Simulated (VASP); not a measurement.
# SnBr2: band edges, masses and strain, part 3 of 11

The runs below take SnBr2 at its given cell and follow the band edges through several levels. The start is a computed cell from the Materials Project.

VASP 6.6.1, plane waves and PAW; the level of theory is named at each step.

So far, least gap on mesh and path (eV): step 3 (bands on a dense mesh) 1.75.

### Step 5. Bands with spin-orbit coupling

This step: PBEsol, spin-orbit coupling; plane waves and PAW (Sn_d, Br) (VASP 6.6.1).

Spin-orbit coupling can split and shift the band edges, more so for heavy elements, so the bands are solved again with spinors.

INCAR

```
SYSTEM = SnBr2
PREC = Accurate
ENCUT = 400
EDIFF = 1E-06
NELM = 100
ISMEAR = 0
SIGMA = 0.02
LREAL = .FALSE.
ALGO = Normal
GGA = PS
LNONCOLLINEAR = .TRUE.
MAGMOM = 0 0 0 0 0 0 0 0 0
NBANDS = 40
GGA_COMPAT = .FALSE.
LASPH = .TRUE.
LSORBIT = .TRUE.
LORBIT = 11
LWAVE = .FALSE.
LCHARG = .FALSE.
KPAR = 4
ISIF = 2
```

POSCAR

```
SnBr2
1.0
    4.3298098040      0.0000000000      0.0000000000
   -2.1649049020      3.7497252830      0.0000000000
    0.0000000000      0.0000000000      6.5599050000
Sn Br
1 2
Direct
    0.0000000000      0.0000000000      0.5000000000
    0.6666666670      0.3333333330      0.2505099440
    0.3333333330      0.6666666670      0.7494900560
```

KPOINTS

```
Automatic mesh
0
Gamma
8 8 4
0 0 0
```

KPOINTS_OPT

```
Line mode
16
Line-mode
Reciprocal
  0.00000000   0.00000000   0.00000000 GAMMA
  0.50000000   0.00000000   0.00000000 M

  0.50000000   0.00000000   0.00000000 M
  0.33333333   0.33333333   0.00000000 K

  0.33333333   0.33333333   0.00000000 K
  0.00000000   0.00000000   0.00000000 GAMMA

  0.00000000   0.00000000   0.00000000 GAMMA
  0.00000000   0.00000000   0.50000000 A

  0.00000000   0.00000000   0.50000000 A
  0.50000000   0.00000000   0.50000000 L

  0.50000000   0.00000000   0.50000000 L
  0.33333333   0.33333333   0.50000000 H

  0.33333333   0.33333333   0.50000000 H
  0.00000000   0.00000000   0.50000000 A

  0.50000000   0.00000000   0.50000000 L
  0.50000000   0.00000000   0.00000000 M

  0.33333333   0.33333333   0.00000000 K
  0.33333333   0.33333333   0.50000000 H
```

Potentials, in the order of the species: Sn_d and Br (PBE family, release 64).

Run with:

```
$ mpirun -np 4 vasp_ncl
```

Log:

```text
[... set-up lines as in an earlier step ...]
 entering main loop
       N       E                     dE             d eps       ncg     rms          rms(c)
DAV:   1     0.250266676790E+03    0.25027E+03   -0.10845E+04  2888   0.126E+03
DAV:   2     0.281660601229E+02   -0.22210E+03   -0.21188E+03  3040   0.353E+02
DAV:   3    -0.871279537595E+01   -0.36879E+02   -0.36107E+02  3360   0.143E+02
DAV:   4    -0.104610967951E+02   -0.17483E+01   -0.17403E+01  3312   0.367E+01
DAV:   5    -0.105045942758E+02   -0.43497E-01   -0.43489E-01  3624   0.583E+00    0.475E+00
DAV:   6    -0.102460437058E+02    0.25855E+00   -0.33648E-01  3864   0.492E+00    0.270E+00
DAV:   7    -0.102376998446E+02    0.83439E-02   -0.13210E-01  3664   0.208E+00    0.116E+00
DAV:   8    -0.102388385854E+02   -0.11387E-02   -0.94443E-03  3264   0.780E-01    0.569E-01
DAV:   9    -0.102396688363E+02   -0.83025E-03   -0.20750E-03  3288   0.425E-01    0.111E-01
DAV:  10    -0.102398006747E+02   -0.13184E-03   -0.32204E-04  3448   0.178E-01    0.447E-02
DAV:  11    -0.102398643898E+02   -0.63715E-04   -0.10312E-04  3312   0.647E-02    0.163E-02
DAV:  12    -0.102398668635E+02   -0.24737E-05   -0.69272E-06  3432   0.169E-02    0.644E-03
DAV:  13    -0.102398675175E+02   -0.65403E-06   -0.55875E-07  2232   0.574E-03
   1 F= -.10239868E+02 E0= -.10239868E+02  d E =-.326250E-19  mag=    -0.0000    -0.0000    -0.0000
 Start KPOINTS_OPT (optional k-point list driver)
k-point batch [1-35\144]
       N       E                     dE             ncg
DAV:   1    -0.309392118977E+03   -0.18727E+05     2928
DAV:   2    -0.801327019506E+04   -0.77039E+04     3008
DAV:   3    -0.926849062181E+04   -0.12552E+04     3440
DAV:   4    -0.932641169010E+04   -0.57921E+02     3320
DAV:   5    -0.932778405530E+04   -0.13724E+01     3456
DAV:   6    -0.932782473575E+04   -0.40680E-01     3720
DAV:   7    -0.932782615227E+04   -0.14165E-02     3752
DAV:   8    -0.932782618562E+04   -0.33346E-04     3448
DAV:   9    -0.932782618622E+04   -0.60368E-06     1952
[...]
k-point batch [141-144\144]
       N       E                     dE             ncg
DAV:   1     0.206634678053E+05   -0.30803E+04      344
DAV:   2     0.198015206144E+05   -0.86195E+03      336
DAV:   3     0.196641093411E+05   -0.13741E+03      392
DAV:   4     0.196582304719E+05   -0.58789E+01      400
DAV:   5     0.196580991497E+05   -0.13132E+00      408
DAV:   6     0.196580957531E+05   -0.33966E-02      416
DAV:   7     0.196580956347E+05   -0.11837E-03      400
DAV:   8     0.196580956288E+05   -0.59056E-05      424
DAV:   9     0.196580956288E+05   -0.41669E-07      224
```

Elapsed: 1.9 min, on 4 MPI ranks of Intel Xeon 6975P-C (Granite Rapids), shared host; peak memory 1.9 GiB.

OUTCAR, selected parts (step 5):

```text
   k-points           NKPTS =     35   k-points in BZ     NKDIM =     35   number of bands    NBANDS=     40

   NELECT =      28.0000    total number of electrons

 E-fermi :   1.3252

 k-point     1 :       0.0000    0.0000    0.0000
  band No.  band energies     occupation
    ...
     24      -0.4066      1.00000
     25      -0.0591      1.00000
     26      -0.0591      1.00000
     27       0.1219      1.00000
     28       0.1219      1.00000
     29       3.1962      0.00000
     30       3.1962      0.00000
     31       4.5577      0.00000
     32       4.5577      0.00000
     33       4.9485      0.00000
    ...

  Total       -0.2660228     -0.2660228     -0.0739967      0.0000000      0.0000000      0.0000000
  in kB       -4.0018756     -4.0018756     -1.1131594      0.0000000      0.0000000      0.0000000
  external PRESSURE =      -3.0389702 kB  Pullay stress =       0.0000000 kB

 POSITION                                       TOTAL-FORCE (eV/Angst)
 -----------------------------------------------------------------------------------
      0.00000      0.00000      3.27995         0.000000      0.000000      0.000000
      2.16490      1.24991      1.64332         0.000000      0.000000     -0.005051
     -0.00000      2.49982      4.91658        -0.000000      0.000000      0.005051
 -----------------------------------------------------------------------------------
    total drift:                               -0.000000      0.000000      0.000000

  FREE ENERGIE OF THE ION-ELECTRON SYSTEM (eV)
  ---------------------------------------------------
  free  energy   TOTEN  =       -10.2398675175 eV

  energy  without entropy=      -10.2398675175  energy(sigma->0) =      -10.23986752

 Spin-Orbit-Coupling matrix elements
 Ion:    1  E_soc:     -0.0733052
 Ion:    2  E_soc:     -0.0575149
 Ion:    3  E_soc:     -0.0575149

 magnetization (x)
# of ion       s       p       d       tot
------------------------------------------
    1       -0.000   0.000   0.000  -0.000
    2       -0.000   0.000   0.000   0.000
    3       -0.000   0.000   0.000  -0.000
--------------------------------------------------
tot         -0.000   0.000   0.000   0.000

 magnetization (y)
# of ion       s       p       d       tot
------------------------------------------
    1        0.000   0.000   0.000   0.000
    2       -0.000   0.000   0.000  -0.000
    3       -0.000   0.000   0.000  -0.000
--------------------------------------------------
tot         -0.000   0.000   0.000  -0.000

 magnetization (z)
# of ion       s       p       d       tot
------------------------------------------
    1       -0.000   0.000  -0.000  -0.000
    2        0.000   0.000   0.000   0.000
    3        0.000   0.000   0.000   0.000
--------------------------------------------------
tot         -0.000   0.000  -0.000  -0.000

[... 7 parts as in an earlier step ...]

[... 9 further parts left out ...]
```

LASPH is switched on together with spin-orbit coupling, so the change from the scalar run holds both.

Numbers from this step:

- SCF cycles: 13
- bands: 40
- free energy (TOTEN): -10.24 eV
- Fermi energy: 1.325 eV
- pressure: -0.3039 GPa
- least gap on mesh and path: 1.705 eV
- least direct gap on mesh and path: 1.994 eV

The spin moment in the PAW sphere vanishes on all atoms.

On-site spin-orbit energy by atom:

| atom | on-site spin-orbit energy (eV) |
| --- | --- |
| Sn1 | -0.0733 |
| Br2 | -0.0575 |
| Br3 | -0.0575 |

Electronic bands along the path, in eV, zero at the valence-band top; v1 is the highest filled band, c1 the lowest empty one:

```
          point     v4     v3     v2     v1    c1    c2    c3    c4
              Γ  -1.34  -1.34  -1.15  -1.15  1.92  1.92  3.28  3.28
0.47 of the way  -1.42  -1.42  -0.28  -0.28  2.53  2.53  3.43  3.43
              M  -1.61  -1.61  -0.48  -0.48  2.67  2.67  4.02  4.02
0.47 of the way  -1.84  -1.84  -0.38  -0.38  3.22  3.22  4.08  4.08
              K  -2.06  -2.06  -0.35  -0.35  3.97  3.97  4.22  4.22
0.53 of the way  -1.47  -1.47  -0.22  -0.22  2.94  2.94  3.24  3.24
              Γ  -1.34  -1.34  -1.15  -1.15  1.92  1.92  3.28  3.28
0.47 of the way  -1.63  -1.63  -0.63  -0.63  1.83  1.83  3.23  3.23
              A  -1.59  -1.59  -0.29  -0.29  1.70  1.70  3.16  3.16
0.47 of the way  -1.71  -1.71  -0.35  -0.35  2.65  2.65  3.71  3.71
              L  -1.70  -1.70  -0.63  -0.63  2.89  2.89  4.09  4.09
0.47 of the way  -1.59  -1.59  -0.32  -0.32  3.18  3.18  3.89  3.89
              H  -1.54  -1.54   0.00   0.00  3.40  3.40  3.65  3.65
0.53 of the way  -1.73  -1.73  -0.27  -0.27  2.88  2.88  3.63  3.63
              A  -1.59  -1.59  -0.29  -0.29  1.70  1.70  3.16  3.16
      jump to L  -1.70  -1.70  -0.63  -0.63  2.89  2.89  4.09  4.09
0.53 of the way  -1.62  -1.62  -0.61  -0.61  2.78  2.78  4.11  4.11
              M  -1.61  -1.61  -0.48  -0.48  2.67  2.67  4.02  4.02
      jump to K  -2.06  -2.06  -0.35  -0.35  3.97  3.97  4.22  4.22
0.53 of the way  -1.76  -1.76  -0.15  -0.15  3.65  3.65  3.90  3.90
              H  -1.54  -1.54   0.00   0.00  3.40  3.40  3.65  3.65
```

Of the projections kept (Sn, Br), the largest for each band there; the rest of the weight can lie on other orbitals:

```csv
point,v4,v3,v2,v1,c1,c2,c3,c4
Γ,Br 0.94,Br 0.94,Br 0.69,Br 0.69,Sn 0.78,Sn 0.78,Sn 0.80,Sn 0.80
M,Br 0.97,Br 0.97,Br 0.68,Br 0.68,Sn 0.66,Sn 0.66,Sn 0.67,Sn 0.67
K,Br 0.97,Br 0.97,Br 0.68,Br 0.68,Sn 0.53,Sn 0.53,Sn 0.52,Sn 0.52
Γ,Br 0.94,Br 0.94,Br 0.69,Br 0.69,Sn 0.78,Sn 0.78,Sn 0.80,Sn 0.80
A,Br 0.97,Br 0.97,Br 0.72,Br 0.72,Sn 0.81,Sn 0.81,Sn 0.82,Sn 0.82
L,Br 0.96,Br 0.96,Br 0.68,Br 0.68,Sn 0.55,Sn 0.55,Sn 0.63,Sn 0.63
```

### Step 6. Effective masses with spin-orbit coupling

The masses are taken again with the coupling, at the edges of the step before.

INCAR: that of step 5 with these lines changed.

```diff
@@ -3,3 +3,3 @@
 ENCUT = 400
-EDIFF = 1E-06
+EDIFF = 1E-08
 NELM = 100
@@ -20,2 +20 @@
 KPAR = 4
-ISIF = 2
```

POSCAR is that of step 5.

KPOINTS is that of step 5.

KPOINTS_OPT

```
points round the band edges
26
Reciprocal
  0.3333333300   0.3333333300   0.5000000000 1
  0.0000000000   0.0000000000   0.5000000000 1
  0.3278204449   0.3360897725   0.5000000000 1
  0.3388462151   0.3305768875   0.5000000000 1
  0.3333333300   0.3285590315   0.5000000000 1
  0.3333333300   0.3381076285   0.5000000000 1
  0.3333333300   0.3333333300   0.4916476695 1
  0.3333333300   0.3333333300   0.5083523305 1
  0.3126600110   0.3436699895   0.5000000000 1
  0.3540066490   0.3229966705   0.5000000000 1
  0.3333333300   0.3154297106   0.5000000000 1
  0.3333333300   0.3512369494   0.5000000000 1
  0.3333333300   0.3333333300   0.4686787608 1
  0.3333333300   0.3333333300   0.5313212392 1
 -0.0055128851   0.0027564425   0.5000000000 1
  0.0055128851  -0.0027564425   0.5000000000 1
  0.0000000000  -0.0047742985   0.5000000000 1
  0.0000000000   0.0047742985   0.5000000000 1
  0.0000000000   0.0000000000   0.4916476695 1
  0.0000000000   0.0000000000   0.5083523305 1
 -0.0206733190   0.0103366595   0.5000000000 1
  0.0206733190  -0.0103366595   0.5000000000 1
  0.0000000000  -0.0179036194   0.5000000000 1
  0.0000000000   0.0179036194   0.5000000000 1
  0.0000000000   0.0000000000   0.4686787608 1
  0.0000000000   0.0000000000   0.5313212392 1
```

Run with:

```
$ mpirun -np 4 vasp_ncl
```

Log:

```text
[... set-up lines as in an earlier step ...]
 entering main loop
       N       E                     dE             d eps       ncg     rms          rms(c)
[... 11 cycles as in an earlier step ...]
DAV:  12    -0.102398668689E+02   -0.24791E-05   -0.69817E-06  3808   0.169E-02    0.647E-03
DAV:  13    -0.102398675210E+02   -0.65218E-06   -0.57379E-07  3136   0.560E-03    0.353E-03
DAV:  14    -0.102398683423E+02   -0.82130E-06   -0.10668E-06  2992   0.792E-03    0.118E-03
DAV:  15    -0.102398683407E+02    0.16189E-08   -0.86276E-08  3032   0.219E-03
   1 F= -.10239868E+02 E0= -.10239868E+02  d E =-.309939E-19  mag=    -0.0000     0.0000    -0.0000
 Start KPOINTS_OPT (optional k-point list driver)
k-point batch [1-26\26]
       N       E                     dE             ncg
DAV:   1    -0.242431251256E+02   -0.12556E+05     2248
DAV:   2    -0.576791078740E+04   -0.57437E+04     2280
DAV:   3    -0.673257967844E+04   -0.96467E+03     2480
DAV:   4    -0.677781929943E+04   -0.45240E+02     2448
DAV:   5    -0.677898601312E+04   -0.11667E+01     2768
DAV:   6    -0.677901869242E+04   -0.32679E-01     2608
DAV:   7    -0.677902013040E+04   -0.14380E-02     2944
DAV:   8    -0.677902017862E+04   -0.48224E-04     2784
DAV:   9    -0.677902017993E+04   -0.13062E-05     2920
DAV:  10    -0.677902017993E+04   -0.70859E-08     1624
```

Elapsed: 60 s, on 4 MPI ranks; peak memory 1.9 GiB; 3.4 min of CPU time.

OUTCAR, selected parts (step 6):

```text
   NELECT =      28.0000    total number of electrons

 E-fermi :   1.3254

 k-point     1 :       0.0000    0.0000    0.0000
  band No.  band energies     occupation
    ...
     24      -0.4066      1.00000
     25      -0.0590      1.00000
     26      -0.0590      1.00000
     27       0.1221      1.00000
     28       0.1221      1.00000
     29       3.1965      0.00000
     30       3.1965      0.00000
     31       4.5579      0.00000
     32       4.5579      0.00000
     33       4.9487      0.00000
    ...

  Total       -0.2714153     -0.2714153     -0.0794723     -0.0000000     -0.0000000      0.0000000
  in kB       -4.0829971     -4.0829971     -1.1955302     -0.0000000     -0.0000000      0.0000000
  external PRESSURE =      -3.1205081 kB  Pullay stress =       0.0000000 kB

 POSITION                                       TOTAL-FORCE (eV/Angst)
 -----------------------------------------------------------------------------------
      0.00000      0.00000      3.27995         0.000000      0.000000      0.000000
      2.16490      1.24991      1.64332         0.000000     -0.000000     -0.005377
     -0.00000      2.49982      4.91658        -0.000000      0.000000      0.005377
 -----------------------------------------------------------------------------------
    total drift:                               -0.000000      0.000000      0.000000

  FREE ENERGIE OF THE ION-ELECTRON SYSTEM (eV)
  ---------------------------------------------------
  free  energy   TOTEN  =       -10.2398683407 eV

  energy  without entropy=      -10.2398683407  energy(sigma->0) =      -10.23986834

 Spin-Orbit-Coupling matrix elements
 Ion:    1  E_soc:     -0.0733063
 Ion:    2  E_soc:     -0.0575131
 Ion:    3  E_soc:     -0.0575131

 magnetization (x)
# of ion       s       p       d       tot
------------------------------------------
    1        0.000   0.000   0.000   0.000
    2       -0.000   0.000   0.000   0.000
    3       -0.000   0.000   0.000   0.000
--------------------------------------------------
tot         -0.000   0.000   0.000   0.000

 magnetization (y)
# of ion       s       p       d       tot
------------------------------------------
    1        0.000   0.000   0.000   0.000
    2        0.000  -0.000  -0.000  -0.000
    3        0.000  -0.000  -0.000  -0.000
--------------------------------------------------
tot          0.000  -0.000  -0.000  -0.000

[... 10 parts as in an earlier step ...]

[... 8 further parts left out ...]
```

This step gave:

| Item | Value |
| --- | --- |
| SCF cycles | 15 |
| pressure | -0.3121 GPa |

The spin moment in the PAW sphere vanishes on all atoms.

On-site spin-orbit energy by atom:

```
atom  on-site spin-orbit energy (eV)
 Sn1                         -0.0733
 Br2                         -0.0575
 Br3                         -0.0575
```

Central differences; holes have negative curvature. Effective masses along the Cartesian axes:

```csv
edge,band from the gap,direction,step (Å⁻¹),mass (electron masses)
VBM,-1,x,0.008,-0.8641
VBM,-2,x,0.008,-0.8641
VBM,-1,y,0.008,-0.8641
VBM,-2,y,0.008,-0.8641
VBM,-1,z,0.008,-1.068
VBM,-2,z,0.008,-1.068
VBM,-1,x,0.03,-0.8826
VBM,-2,x,0.03,-0.8826
VBM,-1,y,0.03,-0.8823
VBM,-2,y,0.03,-0.8823
VBM,-1,z,0.03,-1.071
VBM,-2,z,0.03,-1.071
CBM,1,x,0.008,0.2979
CBM,2,x,0.008,0.2979
CBM,1,y,0.008,0.298
CBM,2,y,0.008,0.298
CBM,1,z,0.008,1.436
CBM,2,z,0.008,1.436
CBM,1,x,0.03,0.2995
CBM,2,x,0.03,0.2995
CBM,1,y,0.03,0.2995
CBM,2,y,0.03,0.2995
CBM,1,z,0.03,1.446
CBM,2,z,0.03,1.446
```

(Continued in part 4 of 11.)

[Lines on the potential files, build, host, timing and source positions are cut from VASP's logs without a mark.]

[Logs are printed without paths, hosts, clocks, repeated set-up lines and the standing remarks that a program may print on its own settings, such as how far it seeks lower states.]

[Hosts, paths, dates, database ids (printed as entryN), source tags and the programs' standing remarks are cut or masked in the printed files.]

[In band tables of VASP the shares of atoms and orbitals are scaled to a sum of 1 inside the atoms' spheres.]
